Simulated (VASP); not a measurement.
Si, 4 atoms in the cell. Symmetry: I4/mmm, No. 139, tetragonal system. The conventional cell has a = 6.473 Å, b = 6.473 Å, c = 3.755 Å, α = 90.00°, β = 90.00°, γ = 90.00°. Si (site symmetry m2m) has 4 Si at 2.28 to 2.32 Å within 3.0 Å.  This cell differs from its parent crystal: volume scaled by 0.91.

| Quantity | Value |
| --- | --- |
| Program | VASP 6.6.1 |
| Task | relaxation of shape and atoms at fixed volume |
| Functional | PBE |
| Potentials or basis | VASP PAW PBE potentials, release 64 (Si) |
| Cutoff | 600 eV |
| k mesh | 10 × 10 × 10 |
| Occupations | gaussian, width 0.01 eV |
| Spin | no spin polarisation |
| Dipole correction | no |
| Further INCAR settings | ALGO = Normal; EDIFF = 1e-06; IBRION = 2; EDIFFG = -0.01; NSW = 50; ISIF = 4 |

Potentials or basis: VASP PAW PBE potentials, release 64 (Si).

Launch:

```console
$ cat potpaw_PBE.64/Si/POTCAR > POTCAR
$ mpirun -np 1 vasp_std > vasp.out
```

Hardware: 1 thread of Oxide Virtual Turin-like Processor (shared host).

Q: Estimate the wall time of this run.

A: Run time: 2.4 min on 1 thread of Oxide Virtual Turin-like Processor, on a shared host, peak memory 0.25 GiB. Counts: scf iterations 23, k points 102, ion steps 4.
